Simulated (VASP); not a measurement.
# LaIr2 (Fd-3m) in VASP: single point with r2SCAN

Aim: the single point of LaIr2 with r2SCAN.

All numbers are computed with VASP 6.6.1; they aren't measurements. Logs are shortened: lines on timing, memory, paths and dates and some standing lists are left out, and cuts for length are marked.

### 1 The cell of the first run

The structure is cubic, space group Fd-3m (No. 227). Conventional cell: a = 7.702 Å, b = 7.702 Å, c = 7.702 Å, α = 90.00°, β = 90.00°, γ = 90.00°. Within 4.2 Å of La (site symmetry -43m) lie 12 Ir at 3.19 Å and 4 La at 3.33 Å. Ir (site symmetry -3m) has 6 Ir at 2.72 Å and 6 La at 3.19 Å within 3.6 Å.

### 2 Single point, r2SCAN

Contents of POSCAR:

```
LaIr2
1.0
    0.0000000000      3.8508467558      3.8508467558
    3.8508467558      0.0000000000      3.8508467558
    3.8508467558      3.8508467558      0.0000000000
La Ir
2 4
Direct
    0.5000000000      0.5000000000      0.5000000000
    0.7500000000      0.7500000000      0.7500000000
    0.1250000000      0.1250000000      0.1250000000
    0.6250000000      0.1250000000      0.1250000000
    0.1250000000      0.6250000000      0.1250000000
    0.1250000000      0.1250000000      0.6250000000
```

Contents of INCAR.step1:

```
SYSTEM = LaIr2
ALGO     = Normal         ! electronic algorithm
EDIFF    = 1E-5           ! SCF threshold, eV
ENCUT    = 550            ! plane-wave cutoff, eV
GGA      = PE             ! functional
GGA_COMPAT= .False.      
ISMEAR   = 0              ! smearing method
LASPH    = .True.         ! aspherical terms in the spheres
LCHARG   = .False.        ! write CHGCAR
LMAXMIX  = 6              ! l up to which the mixer works
LREAL    = .False.        ! projectors in reciprocal space
LWAVE    = .True.         ! write WAVECAR
NBANDS   = 38             ! bands
NELM     = 200            ! most SCF steps
PREC     = Accurate       ! precision mode
SIGMA    = 0.1            ! smearing width, eV
```

Contents of INCAR.step2:

```
SYSTEM = LaIr2
ALGO     = Normal         ! electronic algorithm
EDIFF    = 1E-6           ! SCF threshold, eV
ENCUT    = 550            ! plane-wave cutoff, eV
GGA_COMPAT= .False.      
ISIF     = 2              ! what is computed and relaxed
ISMEAR   = 0              ! smearing method
ISTART   = 1            
LASPH    = .True.         ! aspherical terms in the spheres
LCHARG   = .False.        ! write CHGCAR
LMAXMIX  = 6              ! l up to which the mixer works
LMIXTAU  = .True.       
LREAL    = .False.        ! projectors in reciprocal space
LWAVE    = .False.        ! write WAVECAR
METAGGA  = R2SCAN         ! meta-GGA
NBANDS   = 38             ! bands
NELM     = 200            ! most SCF steps
PREC     = Accurate       ! precision mode
SIGMA    = 0.1            ! smearing width, eV
```

Contents of KPOINTS:

```
k-points
0
Gamma
  8 8 8
  0 0 0
```

Potentials or basis: VASP PAW PBE potentials, release 64 (La, Ir).

Started as:

```bash
$ cat potpaw_PBE.64/La/POTCAR potpaw_PBE.64/Ir/POTCAR > POTCAR
$ cp INCAR.step1 INCAR
$ mpirun -np 1 vasp_std > vasp.out
$ cp INCAR.step2 INCAR
$ mpirun -np 1 vasp_std > vasp.out
```

OUTCAR:

```text
SYSTEM = LaIr2
   EDIFF = 1E-6
   ENCUT = 550
   ISIF = 2
   ISMEAR = 0
   ISTART = 1
   LASPH = .True.
   LREAL = .False.
   METAGGA = R2SCAN
   NELM = 200
   PREC = Accurate

 ion  position               nearest neighbor table
   1  0.500  0.500  0.500-   3 3.19   5 3.19   6 3.19   3 3.19   4 3.19   6 3.19   3 3.19   4 3.19
                             5 3.19   4 3.19   5 3.19   6 3.19   2 3.33   2 3.33   2 3.33   2 3.33
   2  0.750  0.750  0.750-   3 3.19   4 3.19   5 3.19   3 3.19   4 3.19   6 3.19   3 3.19   5 3.19
                             6 3.19   4 3.19   5 3.19   6 3.19   1 3.33   1 3.33   1 3.33   1 3.33
   3  0.125  0.125  0.125-   4 2.72   5 2.72   6 2.72   6 2.72   5 2.72   4 2.72   1 3.19   2 3.19
                             1 3.19   2 3.19   1 3.19   2 3.19
   4  0.625  0.125  0.125-   3 2.72   6 2.72   5 2.72   3 2.72   5 2.72   6 2.72   2 3.19   1 3.19
                             2 3.19   1 3.19   1 3.19   2 3.19
   5  0.125  0.625  0.125-   3 2.72   6 2.72   3 2.72   4 2.72   6 2.72   4 2.72   1 3.19   2 3.19
                             1 3.19   2 3.19   1 3.19   2 3.19
   6  0.125  0.125  0.625-   3 2.72   3 2.72   4 2.72   5 2.72   5 2.72   4 2.72   1 3.19   2 3.19
                             1 3.19   2 3.19   1 3.19   2 3.19

  LATTYP: Found a face centered cubic cell.
 ALAT       =     7.7016935116

  Lattice vectors:

 A1 = (   0.0000000000,   3.8508467558,   3.8508467558)
 A2 = (   3.8508467558,   0.0000000000,   3.8508467558)
 A3 = (   3.8508467558,   3.8508467558,   0.0000000000)

Analysis of symmetry for initial positions (statically):
=====================================================================
 Subroutine PRICEL returns:
 Original cell was already a primitive cell.

 Routine SETGRP: Setting up the symmetry group for a
 face centered cubic supercell.

 Subroutine GETGRP returns: Found 48 space group operations
 (whereof 24 operations were pure point group operations)
 out of a pool of 48 trial point group operations.

The static configuration has the point symmetry T_d .
 The point group associated with its full space group is O_h .

Analysis of symmetry for dynamics (positions and initial velocities):
=====================================================================
 Subroutine PRICEL returns:
 Original cell was already a primitive cell.

 Routine SETGRP: Setting up the symmetry group for a
 face centered cubic supercell.

 Subroutine GETGRP returns: Found 48 space group operations
 (whereof 24 operations were pure point group operations)
 out of a pool of 48 trial point group operations.

The dynamic configuration has the point symmetry T_d .
 The point group associated with its full space group is O_h .

 Subroutine INISYM returns: Found 48 space group operations
 (whereof 24 operations are pure point group operations),
 and found     1 'primitive' translations

----------------------------------------------------------------------------------------

                                     Primitive cell

  volume of cell :     114.2086

  direct lattice vectors                    reciprocal lattice vectors
     0.000000000  3.850846756  3.850846756    -0.129841573  0.129841573  0.129841573
     3.850846756  0.000000000  3.850846756     0.129841573 -0.129841573  0.129841573
     3.850846756  3.850846756  0.000000000     0.129841573  0.129841573 -0.129841573

  length of vectors
     5.445919709  5.445919709  5.445919709     0.224892201  0.224892201  0.224892201

  position of ions in fractional coordinates (direct lattice)
     0.500000000  0.500000000  0.500000000
     0.750000000  0.750000000  0.750000000
     0.125000000  0.125000000  0.125000000
     0.625000000  0.125000000  0.125000000
     0.125000000  0.625000000  0.125000000
     0.125000000  0.125000000  0.625000000

  ion indices of the primitive-cell ions
   primitive index   ion index
                 1           1
                 2           2
                 3           3
                 4           4
                 5           5
                 6           6

----------------------------------------------------------------------------------------

 KPOINTS: k-points

Automatic generation of k-mesh.
 Grid dimensions read from file:
 generate k-points for:    8    8    8

 Generating k-lattice:

  Cartesian coordinates                     Fractional coordinates (reciprocal lattice)
    -0.016230197  0.016230197  0.016230197     0.125000000  0.000000000  0.000000000
     0.016230197 -0.016230197  0.016230197     0.000000000  0.125000000  0.000000000
     0.016230197  0.016230197 -0.016230197     0.000000000  0.000000000  0.125000000

  Length of vectors
     0.028111525  0.028111525  0.028111525

  Shift w.r.t. Gamma in fractional coordinates (k-lattice)
     0.000000000  0.000000000  0.000000000

 Subroutine IBZKPT returns following result:
 ===========================================

 Found     29 irreducible k-points:

 Following reciprocal coordinates:
            Coordinates               Weight
  0.000000  0.000000  0.000000      1.000000
  0.125000  0.000000  0.000000      8.000000
  0.250000  0.000000  0.000000      8.000000
  0.375000  0.000000  0.000000      8.000000
  0.500000  0.000000  0.000000      4.000000
  0.125000  0.125000  0.000000      6.000000
[... 16 lines left out ...]
  0.500000  0.250000  0.125000     48.000000
 -0.375000  0.250000  0.125000     24.000000
 [... further k-points ...]
   k-points           NKPTS =     29   k-points in BZ     NKDIM =     29   number of bands    NBANDS=     38
   number of dos      NEDOS =    301   number of ions     NIONS =      6
   total plane-waves  NPLWV =  74088
   dimension x,y,z NGX =    42 NGY =   42 NGZ =   42
   dimension x,y,z NGXF=    84 NGYF=   84 NGZF=   84
   ions per type =               2   4
   NGX,Y,Z   is equivalent  to a cutoff of  12.82, 12.82, 12.82 a.u.
   NGXF,Y,Z  is equivalent  to a cutoff of  25.64, 25.64, 25.64 a.u.
 SYSTEM =  LaIr2
   PREC   = accura    normal or accurate (medium, high low for compatibility)
   ISTART =      1    job   : 0-new  1-cont  2-samecut
   ICHARG =      0    charge: 1-file 2-atom 10-const
   ISPIN  =      1    spin polarized calculation?
   LNONCOLLINEAR =      F non collinear calculations
   LSORBIT =      F    spin-orbit coupling
   LASPH  =      T    aspherical Exc in radial PAW
   ENCUT  =  550.0 eV  40.42 Ry    6.36 a.u.  10.41 10.41 10.41*2*pi/ulx,y,z
   NELM   =    200;   NELMIN=  2; NELMDL=  0     # of ELM steps
   EDIFF  = 0.1E-05   stopping-criterion for ELM
   LREAL  =      F    real-space projection
   EDIFFG = 0.1E-04   stopping-criterion for IOM
   NSW    =      0    number of steps for IOM
   IBRION =     -1    ionic relax: 0-MD 1-quasi-New 2-CG
   NFREE  =      0    steps in history (QN), initial steepest desc. (CG)
   ISIF   =      2    stress and relaxation
   ISYM   =      2    0-nonsym 1-usesym 2-fastsym
   POTIM  = 0.5000    time-step for ionic-motion
   TEBEG  =    0.0;   TEEND  =   0.0 temperature during run
   PSTRESS=    0.0 pullay stress
   NELECT =      58.0000    total number of electrons
   NUPDOWN=      -1.0000    fix difference up-down
   EMIN   =  10.00;   EMAX   =-10.00  energy-range for DOS
   EFERMI =   0.00;   METHOD = LEGACY
   ISMEAR =     0;   SIGMA  =   0.10  broadening in eV -4-tet -1-fermi 0-gaus
   EFERMI_NEDOS =   21; number of points for ismear=-14 and -15
   IALGO  =     38    algorithm
   IMIX   =      4    mixing-type and parameters
     AMIX     =   0.40;   BMIX     =  1.00
     AMIX_MAG =   1.60;   BMIX_MAG =  1.00
  volume/ion in A,a.u.               =      19.03       128.45
  Fermi-wavevector in a.u.,A,eV,Ry     =   1.306125  2.468218 23.211013  1.705961
  Thomas-Fermi vector in A             =   2.436948
   LORBIT       =      0    0 simple, 1 ext, 2 COOP (PROOUT), +10 PAW based schemes
   METAGGA = R2SCAN    functional components
   LHFCALC =     F    Hartree Fock is set to
   AEXX    =    0.0000 exact exchange contribution
   IVDW    =     0    specifies the selected vdW correction
   LEPSILON=     F    determine dielectric tensor
   LRPA    =     F    only Hartree local field effects (RPA)
 non-spin polarized calculation
 Gauss-broadening in eV      SIGMA  =   0.10
  energy-cutoff  :      550.00
  volume of cell :      114.21
 maximum number of plane-waves:      3383
 NGX is ok and might be reduce to    42
   NGX = 21   NGY = 21   NGZ = 21

 number of electron      57.9999998 magnetization

 Free energy of the ion-electron system (eV)
  ---------------------------------------------------
  ext. energy  EPLUGINS =         0.00000000
  ---------------------------------------------------
  free energy    TOTEN  =      -273.82911784 eV

  energy without entropy =     -273.82227538  energy(sigma->0) =     -273.82569661

 E-fermi :   9.8469     XC(G=0): -13.3060

 val. band max:        9.8458444514   @ k =   0.2500   0.2500   0.0000
 cond. band min:       9.9200330289   @ k =   0.2500   0.1250   0.0000
 fundamental gap:      0.0741885775
 Fermi energy:         9.8469419751

 k-point     1 :       0.0000    0.0000    0.0000
  band No.  band energies     occupation
      1     -23.6265      2.00000
      2     -23.1329      2.00000
      3      -7.4112      2.00000
      4      -7.4112      2.00000
      5      -7.4112      2.00000
      6      -6.4330      2.00000
[... 30 lines left out ...]
     37      12.5980      0.00000
     38      12.6076      0.00000

 k-point     2 :       0.1250    0.0000    0.0000
  band No.  band energies     occupation
      1     -23.6121      2.00000
      2     -23.1477      2.00000
      3      -7.4218      2.00000
      4      -7.4218      2.00000
      5      -7.4004      2.00000
      6      -6.4616      2.00000
[... 30 lines left out ...]
     37      12.4664      0.00000
     38      12.6350      0.00000

 k-point     3 :       0.2500    0.0000    0.0000
  band No.  band energies     occupation
      1     -23.5735      2.00000
      2     -23.1872      2.00000
      3      -7.4456      2.00000
      4      -7.4456      2.00000
      5      -7.4141      2.00000
      6      -6.4765      2.00000
[... 30 lines left out ...]
     37      12.6364      0.00000
     38      12.6364      0.00000

 k-point     4 :       0.3750    0.0000    0.0000
  band No.  band energies     occupation
      1     -23.5254      2.00000
      2     -23.2361      2.00000
      3      -7.4801      2.00000
      4      -7.4671      2.00000
      5      -7.4671      2.00000
      6      -6.4200      2.00000
[... 30 lines left out ...]
     37      12.7652      0.00000
     38      12.8055      0.00000
[... 703 lines left out ...]
      4      -7.4931      2.00000
      5      -7.2441      2.00000
      6      -6.6291      2.00000
[... 30 lines left out ...]
     37      12.6913      0.00000
     38      12.7606      0.00000

 k-point    23 :       0.5000    0.2500    0.1250
  band No.  band energies     occupation
      1     -23.4921      2.00000
      2     -23.2697      2.00000
      3      -7.6460      2.00000
      4      -7.5208      2.00000
      5      -7.2053      2.00000
      6      -6.6463      2.00000
[... 30 lines left out ...]
     37      12.6840      0.00000
     38      12.8015      0.00000

 k-point    24 :      -0.3750    0.2500    0.1250
  band No.  band energies     occupation
      1     -23.4653      2.00000
      2     -23.2967      2.00000
      3      -7.6791      2.00000
      4      -7.5329      2.00000
      5      -7.1995      2.00000
      6      -6.6387      2.00000
[... 30 lines left out ...]
     37      12.7426      0.00000
     38      12.8796      0.00000

 [... further k-points ...]
[... 5 lines left out ...]
  --------------------------------------------------------------------------------------
  -------------------------------------------------------------------------------------
  Total        0.3298527      0.3298527      0.3298527      0.0000000     -0.0000000     -0.0000000
  in kB        4.6273459      4.6273459      4.6273459      0.0000000     -0.0000000     -0.0000000
  external PRESSURE =       4.6273459 kB  Pullay stress =       0.0000000 kB

 VOLUME and BASIS-vectors are now :
 -----------------------------------------------------------------------------
  energy-cutoff  :      550.00
  volume of cell :      114.21
      direct lattice vectors                 reciprocal lattice vectors
     0.000000000  3.850846756  3.850846756    -0.129841573  0.129841573  0.129841573
     3.850846756  0.000000000  3.850846756     0.129841573 -0.129841573  0.129841573
     3.850846756  3.850846756  0.000000000     0.129841573  0.129841573 -0.129841573

 POSITION                                       TOTAL-FORCE (eV/Angst)
 -----------------------------------------------------------------------------------
      3.85085      3.85085      3.85085         0.000000      0.000000      0.000000
      5.77627      5.77627      5.77627        -0.000000     -0.000000     -0.000000
      0.96271      0.96271      0.96271         0.000000      0.000000      0.000000
      0.96271      2.88814      2.88814        -0.000000      0.000000      0.000000
      2.88814      0.96271      2.88814        -0.000000      0.000000      0.000000
      2.88814      2.88814      0.96271        -0.000000      0.000000      0.000000
 -----------------------------------------------------------------------------------
    total drift:                                0.000000      0.000000     -0.000000

  FREE ENERGIE OF THE ION-ELECTRON SYSTEM (eV)
  ---------------------------------------------------
  free  energy   TOTEN  =      -273.8291178353 eV

  energy  without entropy=     -273.8222753768  energy(sigma->0) =     -273.82569661
```

Wall time 27 min (1 thread of Intel Xeon 8259CL, shared host); peak memory 0.38 GiB.

Results:

```
Free energy            : -273.8291 eV
Pressure               : 0.5 GPa
Band gap on the k mesh : zero (bands 29 and 30 overlap by 1.23 eV)
```

Caveat: the PAW data sets were made with another functional, which shifts forces and pressure a little; spin-orbit coupling is left out, which moves the levels of the heavy elements.

The gap in the log of VASP goes by the Fermi energy; the results here count the filled bands.